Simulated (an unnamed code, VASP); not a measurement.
# DyB2C2: VASP beside the unnamed code

Aim: how closely do two programs agree when they are given the same cell, functional and k mesh?

Main program and level: unnamed code; plane waves, with VASP 6.6.1 beside it; single point at PBEsol, DFT+U.

In doubt: a part-filled 4f shell, where there is one, can sit in one of many states, so energies may not be the lowest and differences between runs may mislead; derivatives with an open 4f shell can jump between states, which bears on forces and vibrations.

## Step 1: The starting structure

It takes space group P4/mbm (No. 127, tetragonal). The conventional cell has a = 5.342 Å, b = 5.342 Å, c = 3.542 Å, α = 90.00°, β = 90.00°, γ = 90.00°. Nearest to Dy lie 8 C at 2.67 Å and 8 B at 2.73 Å. Nearest to B lie 3 C at 1.52 to 1.60 Å and 1 B at 2.05 Å and 4 Dy at 2.73 Å. C has 3 B at 1.52 to 1.60 Å and 1 C at 2.46 Å and 4 Dy at 2.67 Å nearest. Farther neighbours are not listed.

As a file:

```cif
data_structure
_symmetry_space_group_name_H-M 'P4/mbm'
_symmetry_Int_Tables_number 127
_cell_length_a 5.3420
_cell_length_b 5.3420
_cell_length_c 3.5420
_cell_angle_alpha 90.000
_cell_angle_beta 90.000
_cell_angle_gamma 90.000
_cell_volume 101.08
loop_
_atom_site_label
_atom_site_type_symbol
_atom_site_symmetry_multiplicity
_atom_site_Wyckoff_symbol
_atom_site_fract_x
_atom_site_fract_y
_atom_site_fract_z
_atom_site_occupancy
Dy1 Dy 2 a 0.00000 0.00000 0.00000 1
B1 B 4 h 0.36400 0.86400 0.50000 1
C1 C 4 h 0.16300 0.66300 0.50000 1
```

## Step 2: VASP: single point, PBEsol, DFT+U

With cell and atoms fixed, the geometry can't cause a difference; cores, projectors, grids and the points listed under the comparison can.

Lines of VASP's logs that name or quote its potential files are left out.

INCAR

```
SYSTEM = DyB2C2
PREC = Normal
ENCUT = 480
EDIFF = 1E-06
NELM = 150
ISMEAR = -1
SIGMA = 0.15
LREAL = .FALSE.
ALGO = Normal
GGA = PS
NBANDS = 46
ISPIN = 2
MAGMOM = 5 5 0 0 0 0 0 0 0 0
LDAU = .TRUE.
LDAUTYPE = 2
LDAUL = 3 -1 -1
LDAUU = 6 0 0
LDAUJ = 0 0 0
LDAUPRINT = 1
LASPH = .TRUE.
LMAXMIX = 6
AMIX = 0.2
BMIX = 1E-04
AMIX_MAG = 0.8
BMIX_MAG = 1E-04
LORBIT = 11
LWAVE = .FALSE.
LCHARG = .TRUE.
KPAR = 4
```

POSCAR

```
DyB2C2
1.0
    5.3420000000      0.0000000000      0.0000000000
    0.0000000000      5.3420000000      0.0000000000
    0.0000000000      0.0000000000      3.5420000000
Dy B C
2 4 4
Direct
    0.0000000000      0.0000000000      0.0000000000
    0.5000000000      0.5000000000      0.0000000000
    0.3640000000      0.8640000000      0.5000000000
    0.1360000000      0.3640000000      0.5000000000
    0.6360000000      0.1360000000      0.5000000000
    0.8640000000      0.6360000000      0.5000000000
    0.1630000000      0.6630000000      0.5000000000
    0.3370000000      0.1630000000      0.5000000000
    0.8370000000      0.3370000000      0.5000000000
    0.6630000000      0.8370000000      0.5000000000
```

KPOINTS

```
Automatic mesh
0
Gamma
6 6 10
0 0 0
```

PAW data sets: Dy, B and C (PBE family, release 64).

Launch:

```bash
mpirun -np 4 vasp_std
```

Numbers of over 12 decimals in the logs are rounded to 6 here.

The log of the run:

```text
[banner, memory and clock lines left out]
running    4 mpi-ranks, on    1 nodes
 distrk:  each k-point on    1 cores,    4 groups
 distr:  one band on    1 cores,    1 groups

 POSCAR found type information on POSCAR DyB C
 POSCAR found :  3 types and      10 ions
|                                                                             |
|               ----> ADVICE to this user running VASP <----                  |
|                                                                             |
|     You enforced a specific xc type in the INCAR file but a different       |
|     [... a line on the potential file left out ...]
|     I HOPE YOU KNOW WHAT YOU ARE DOING!                                     |
|                                                                             |

 LDA part: xc-table for (Slater+PW92), standard interpolation
 POSCAR, INCAR and KPOINTS ok, starting setup
 FFT: planning ... GRIDC
 FFT: planning ... GRID_SOFT
 FFT: planning ... GRID
 WAVECAR not read
 entering main loop
       N       E                     dE             d eps       ncg     rms          rms(c)
DAV:   1     0.516136210472E+03    0.51614E+03   -0.23674E+04 17408   0.704E+03
DAV:   2     0.451813488378E+02   -0.47095E+03   -0.41952E+03 17906   0.824E+02
DAV:   3    -0.716043747919E+02   -0.11679E+03   -0.10778E+03 17354   0.251E+02
DAV:   4    -0.860296947953E+02   -0.14425E+02   -0.13873E+02 19874   0.764E+01
DAV:   5    -0.883835778819E+02   -0.23539E+01   -0.23308E+01 21560   0.294E+01    0.568E+01
DAV:   6    -0.987867739048E+02   -0.10403E+02   -0.18868E+02 16144   0.329E+02    0.374E+02
DAV:   7    -0.915837431497E+02    0.72030E+01   -0.17794E+01 19312   0.497E+01    0.283E+02
DAV:   8    -0.903018106130E+02    0.12819E+01   -0.19856E+00 20736   0.116E+01    0.262E+02
DAV:   9    -0.917486482926E+02   -0.14468E+01   -0.96827E-01 21456   0.257E+01    0.257E+02
DAV:  10    -0.931608041769E+02   -0.14122E+01   -0.21969E+01 19098   0.116E+02    0.227E+02
DAV:  11    -0.874500680039E+02    0.57107E+01   -0.44918E+00 19712   0.386E+01    0.260E+02
DAV:  12    -0.841091737531E+02    0.33409E+01   -0.93444E+00 17032   0.141E+02    0.179E+02
DAV:  13    -0.847283781689E+02   -0.61920E+00   -0.19936E+00 21322   0.134E+01    0.175E+02
DAV:  14    -0.849685468199E+02   -0.24017E+00   -0.21696E-01 20200   0.165E+01    0.147E+02
[...]
DAV:  62    -0.860464849167E+02   -0.92486E-05   -0.39045E-05 19488   0.174E-01    0.129E+00
DAV:  63    -0.860464893499E+02   -0.44331E-05   -0.19482E-05 16962   0.171E-01    0.106E+00
DAV:  64    -0.860464905282E+02   -0.11784E-05   -0.17563E-05 15802   0.914E-02    0.695E-01
DAV:  65    -0.860464927147E+02   -0.21865E-05   -0.44668E-06 11176   0.703E-02    0.528E-01
DAV:  66    -0.860464909327E+02    0.17820E-05   -0.61079E-06 13114   0.120E-01    0.512E-01
DAV:  67    -0.860464896565E+02    0.12761E-05   -0.64353E-06 13300   0.906E-02    0.465E-01
DAV:  68    -0.860464886037E+02    0.10528E-05   -0.47204E-06 12264   0.997E-02    0.298E-01
DAV:  69    -0.860464878304E+02    0.77337E-06   -0.59076E-06 14222   0.482E-02
   1 F= -.86046488E+02 E0= -.85976032E+02  d E =-.140912E+00  mag=    10.0804
```

Hardware: 4 MPI ranks of AMD EPYC 7R43 (Zen 3), shared host.

Parts of OUTCAR (step 2):

```text
ion  position               nearest neighbor table
   1  0.000  0.000  0.000-   7 2.67   8 2.67   9 2.67  10 2.67   7 2.67   8 2.67   9 2.67  10 2.67
                             3 2.73   4 2.73   5 2.73   6 2.73   3 2.73   4 2.73   5 2.73   6 2.73
   2  0.500  0.500  0.000-   7 2.67   8 2.67   9 2.67  10 2.67   7 2.67   8 2.67   9 2.67  10 2.67
                             3 2.73   4 2.73   5 2.73   6 2.73   3 2.73   4 2.73   5 2.73   6 2.73
   3  0.364  0.864  0.500-   7 1.52   8 1.60  10 1.60   5 2.05   1 2.73   2 2.73   1 2.73   2 2.73

  LATTYP: Found a simple tetragonal cell.
 ALAT       =     5.3420000000
 C/A-ratio  =     0.6630475477

 Subroutine GETGRP returns: Found 16 space group operations
 (whereof  8 operations were pure point group operations)

The static configuration has the point symmetry C_4h.
 The point group associated with its full space group is D_4h.

 Found     60 irreducible k-points:

   k-points           NKPTS =     60   k-points in BZ     NKDIM =     60   number of bands    NBANDS=     46

   dimension x,y,z NGX =    30 NGY =   30 NGZ =   20
   dimension x,y,z NGXF=    60 NGYF=   60 NGZF=   40

   ENCUT  =  480.0 eV  35.28 Ry    5.94 a.u.   9.54  9.54  6.33*2*pi/ulx,y,z

   NELECT =      68.0000    total number of electrons

 k-points in reciprocal lattice and weights: Automatic mesh
   0.00000000  0.00000000  0.00000000       0.003
   0.16666667  0.00000000  0.00000000       0.011
   0.33333333  0.00000000  0.00000000       0.011
   0.50000000  0.00000000  0.00000000       0.006
   0.16666667  0.16666667  0.00000000       0.011
   0.33333333  0.16666667  0.00000000       0.022
   0.50000000  0.16666667  0.00000000       0.011
   0.33333333  0.33333333  0.00000000       0.011
   0.50000000  0.33333333  0.00000000       0.011
[...]
0.50000000  0.33333333  0.50000000       0.011
   0.50000000  0.50000000  0.50000000       0.003

atom =   1  type =  1  l = 3

 onsite density matrix

spin component  1

  0.9988  0.0000 -0.0002  0.0000  0.0002 -0.0000 -0.0000
  0.0000  1.0048  0.0000 -0.0000  0.0000  0.0032 -0.0000
 -0.0002  0.0000  0.9993 -0.0000 -0.0000  0.0000  0.0002
  0.0000 -0.0000 -0.0000  0.9961 -0.0000  0.0000 -0.0000
  0.0002  0.0000 -0.0000 -0.0000  0.9993  0.0000  0.0002
 -0.0000  0.0032  0.0000  0.0000  0.0000  1.0023  0.0000
 -0.0000 -0.0000  0.0002 -0.0000  0.0002  0.0000  0.9988

spin component  2

  0.0194 -0.0000 -0.0011  0.0000  0.0001 -0.0000 -0.0000
 -0.0000  0.3526  0.0000  0.0000  0.0000 -0.4566 -0.0000
 -0.0011  0.0000  0.0055 -0.0000  0.0000  0.0000  0.0001
[...]
o =  0.9994  v =  0.2947  0.0000 -0.9242 -0.0000 -0.0193  0.0000  0.2423  0.0000  0.0000  0.0000  0.0000  0.0000  0.0000  0.0000      0.0000  0.0000  0.0000  0.0000  0.0000  0.0000  0.0000  0.0000  0.0000  0.0000  0.0000  0.0000  0.0000  0.0000
  o =  1.0001  v =  0.0000 -0.5606 -0.0000 -0.0000  0.0000 -0.8281  0.0000  0.0000  0.0000  0.0000  0.0000  0.0000  0.0000  0.0000      0.0000  0.0000  0.0000  0.0000  0.0000  0.0000  0.0000  0.0000  0.0000  0.0000  0.0000  0.0000  0.0000  0.0000
  o =  1.0070  v =  0.0000 -0.8281 -0.0000 -0.0000  0.0000  0.5606  0.0000  0.0000  0.0000  0.0000  0.0000  0.0000  0.0000  0.0000      0.0000  0.0000  0.0000  0.0000  0.0000  0.0000  0.0000  0.0000  0.0000  0.0000  0.0000  0.0000  0.0000  0.0000

 average (electrostatic) potential at core
       1 -37.5222       2 -37.5222       3 -26.8377       4 -26.8377       5 -26.8377
       6 -26.8377       7 -48.6565       8 -48.6565       9 -48.6565      10 -48.6565

 E-fermi :   6.1087

 spin component 1
 k-point     1 :       0.0000    0.0000    0.0000
  band No.  band energies     occupation
    ...
     35       3.4118      1.00000
     36       4.1135      1.00000
     37       4.1135      1.00000
     38       4.2995      0.99999
     39       4.9915      0.99942
     40       6.8380      0.00768
     41       7.7305      0.00002
     42       7.7305      0.00002
     43       7.8090      0.00001
     44       8.4217      0.00000
    ...

 k-point     2 :       0.1667    0.0000    0.0000
  band No.  band energies     occupation
    ...
     35       3.0300      1.00000
     36       3.7615      1.00000
     37       3.7967      1.00000
     38       4.7596      0.99988
     39       5.1188      0.99864
     40       6.6973      0.01939
     41       7.1952      0.00071
     42       7.9687      0.00000
     43       8.4066      0.00000
     44       8.6901      0.00000
    ...

 k-point     3 :       0.3333    0.0000    0.0000
  band No.  band energies     occupation
    ...
     35       3.0834      1.00000
     36       3.1301      1.00000
     37       3.3517      1.00000
     38       4.6837      0.99993
     39       5.5759      0.97213
     40       6.9706      0.00319
     41       7.3971      0.00019
     42       8.0604      0.00000
     43       8.4834      0.00000
     44       8.5496      0.00000
    ...

 k-point     4 :       0.5000    0.0000    0.0000
  band No.  band energies     occupation
    ...
     34       1.5662      1.00000
     35       2.6912      1.00000
     36       2.6912      1.00000
     37       3.9663      1.00000
     38       3.9663      1.00000
     39       6.3858      0.13624
     40       6.3858      0.13624
     41       8.1692      0.00000
     42       8.1692      0.00000
     43       8.3487      0.00000
    ...

 k-point     5 :       0.1667    0.1667    0.0000
  band No.  band energies     occupation
    ...
     35       3.0472      1.00000
     36       3.1546      1.00000
     37       3.8783      1.00000
     38       4.9520      0.99955
     39       5.1838      0.99791
     40       6.6776      0.02204
     41       7.4306      0.00015
     42       7.8616      0.00001
     43       7.9687      0.00000
     44       8.4467      0.00000
    ...

 k-point     6 :       0.3333    0.1667    0.0000
  band No.  band energies     occupation
    ...
     35       2.5500      1.00000
     36       3.3535      1.00000
     37       3.5539      1.00000
     38       4.7357      0.99989
     39       5.5123      0.98159
     40       6.9827      0.00294
     41       7.2943      0.00037
     42       8.0256      0.00000
     43       8.4475      0.00000
     44       8.6244      0.00000
    ...

  Total       -1.1774711     -1.1774711     -2.0980973      0.0000000      0.0000000      0.0000000
  in kB      -18.6639904    -18.6639904    -33.2567559      0.0000000      0.0000000      0.0000000
  external PRESSURE =     -23.5282455 kB  Pullay stress =       0.0000000 kB

  energy-cutoff  :      480.00
  volume of cell :      101.08
      direct lattice vectors                 reciprocal lattice vectors
     5.342000000  0.000000000  0.000000000     0.187195807  0.000000000  0.000000000
     0.000000000  5.342000000  0.000000000     0.000000000  0.187195807  0.000000000
     0.000000000  0.000000000  3.542000000     0.000000000  0.000000000  0.282326369

 POSITION                                       TOTAL-FORCE (eV/Angst)
 -----------------------------------------------------------------------------------
      0.00000      0.00000      0.00000         0.000000      0.000000      0.000000
      2.67100      2.67100      0.00000         0.000000      0.000000      0.000000
      1.94449      4.61549      1.77100         0.058329      0.058329     -0.000000
      0.72651      1.94449      1.77100        -0.058329      0.058329      0.000000
      3.39751      0.72651      1.77100        -0.058329     -0.058329      0.000000
      4.61549      3.39751      1.77100         0.058329     -0.058329     -0.000000
      0.87075      3.54175      1.77100        -0.168019     -0.168019     -0.000000
      1.80025      0.87075      1.77100         0.168019     -0.168019      0.000000
      4.47125      1.80025      1.77100         0.168019      0.168019      0.000000
      3.54175      4.47125      1.77100        -0.168019      0.168019     -0.000000
 -----------------------------------------------------------------------------------
    total drift:                                0.000000      0.000000     -0.000000

  FREE ENERGIE OF THE ION-ELECTRON SYSTEM (eV)
  ---------------------------------------------------
  free  energy   TOTEN  =       -86.0464878304 eV

  energy  without entropy=      -85.9055758175  energy(sigma->0) =      -85.97603182

 total charge
# of ion       s       p       d       f       tot
--------------------------------------------------
    1        2.077   5.851   0.705   9.050  17.683
    2        2.077   5.851   0.705   9.050  17.683
    3        0.699   1.366   0.000   0.000   2.065
    4        0.699   1.366   0.000   0.000   2.065
    5        0.699   1.366   0.000   0.000   2.065
    6        0.699   1.366   0.000   0.000   2.065
    7        0.842   1.695   0.000   0.000   2.537
    8        0.842   1.695   0.000   0.000   2.537
    9        0.842   1.695   0.000   0.000   2.537
   10        0.842   1.695   0.000   0.000   2.537
--------------------------------------------------
tot         10.318  23.947   1.410  18.100  53.775

 magnetization (x)
# of ion       s       p       d       f       tot
--------------------------------------------------
    1        0.003  -0.053   0.057   4.934   4.941
    2        0.003  -0.053   0.057   4.934   4.941
    3       -0.001  -0.000   0.000   0.000  -0.001
    4       -0.001  -0.000   0.000   0.000  -0.001
    5       -0.001  -0.000   0.000   0.000  -0.001
    6       -0.001  -0.000   0.000   0.000  -0.001
    7       -0.001  -0.008   0.000   0.000  -0.009
    8       -0.001  -0.008   0.000   0.000  -0.009
    9       -0.001  -0.008   0.000   0.000  -0.009
   10       -0.001  -0.008   0.000   0.000  -0.009
--------------------------------------------------
tot         -0.002  -0.137   0.114   9.868   9.843

[... 6 further parts left out ...]
```

The run ends at a pressure of -2.35 GPa, with forces up to 0.24 eV/Å.

(Continued in part 2 of 2.)

[Lines on the potential files, build, host, timing and source positions are cut from VASP's logs without a mark.]

[Logs are printed without paths, hosts, clocks, repeated set-up lines and the standing remarks that a program may print on its own settings, such as how far it seeks lower states.]

[Hosts, paths, dates, database ids (printed as entryN), source tags and the programs' standing remarks are cut or masked in the printed files.]
